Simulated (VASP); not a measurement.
# Titanium: pressure against volume, fitted and tested on a withheld row

System: Titanium, 1 Ti in the cell, space group Im-3m. From the study “Titanium under strain”.

Method: PBEsol; plane waves and PAW (Ti_sv) (VASP 6.6.1). Settings shared by all rows: PAW datasets (Ti_sv), PAW release PBE 64, 8×8×8 k-mesh, ENCUT 400 eV, ISMEAR -1, SIGMA 0.05 eV. The k-sampling is coarse for a metal, so the Fermi level, pressures and the shape of the cell carry errors.

Each row is one run; the cell is scaled evenly and the fractional positions agree within 0.0002.

The table, with one value held back:

| volume (Å³/atom) | pressure (GPa) |
| --- | --- |
| 16.262 | 1.05 |
| 16.969 | -3.70 |
| 17.676 | -7.66 |
| 18.383 | ? |
| 19.09 | -13.55 |

**Question.** What pressure should the row at volume = 18.383 Å³/atom hold? Fit a suitable law to the other rows.

**Law.** The bulk modulus is B = −dP/d ln V, and it changes with volume, so the pressure is fitted as a parabola in u = ln(V/17.676). In symbols, P = c0 + c1 u + c2 u², with pressure in GPa.

**Fit.** Least squares on 4 rows gives c0 = -7.6607, c1 = -89.9383 and c2 = 174.294.

| volume (Å³/atom) | u | computed | fit | computed − fit |
| --- | --- | --- | --- | --- |
| 16.262 | -0.083377 | 1.05 | 1.050 | 0.000 |
| 16.969 | -0.04082 | -3.70 | -3.699 | -0.001 |
| 17.676 | 0 | -7.66 | -7.661 | 0.001 |
| 19.09 | 0.076957 | -13.55 | -13.550 | 0.000 |

At V = 17.676, where u = 0, the slope gives B = −dP/d ln V = 89.9 GPa. The fit crosses zero pressure at u = -0.0744, V = 16.41 Å³/atom.

**Prediction.** At volume = 18.383 Å³/atom, u = 0.039219, so the law predicts -10.920 GPa. The computed value is -10.96 GPa, 0.040 below the prediction (0.4 % of it). The row lies between fitted rows, so this is an interpolation.

Run times and hardware (VASP, SCF and bands, PBEsol, Ti, 1 atom, k-mesh 8×8×8, cutoff 400 eV): 3 runs, 4.8 to 5.6 s each, on 2 MPI ranks of AMD EPYC 9R45 (Zen 5), shared host.

[Hosts, paths, dates, database ids (printed as entryN), source tags and the programs' standing remarks are cut or masked in the printed files.]

[A measured line is paired with the nearest computed mode of its activity, which favours agreement.]

[In band tables of VASP the shares of atoms and orbitals are scaled to a sum of 1 inside the atoms' spheres.]
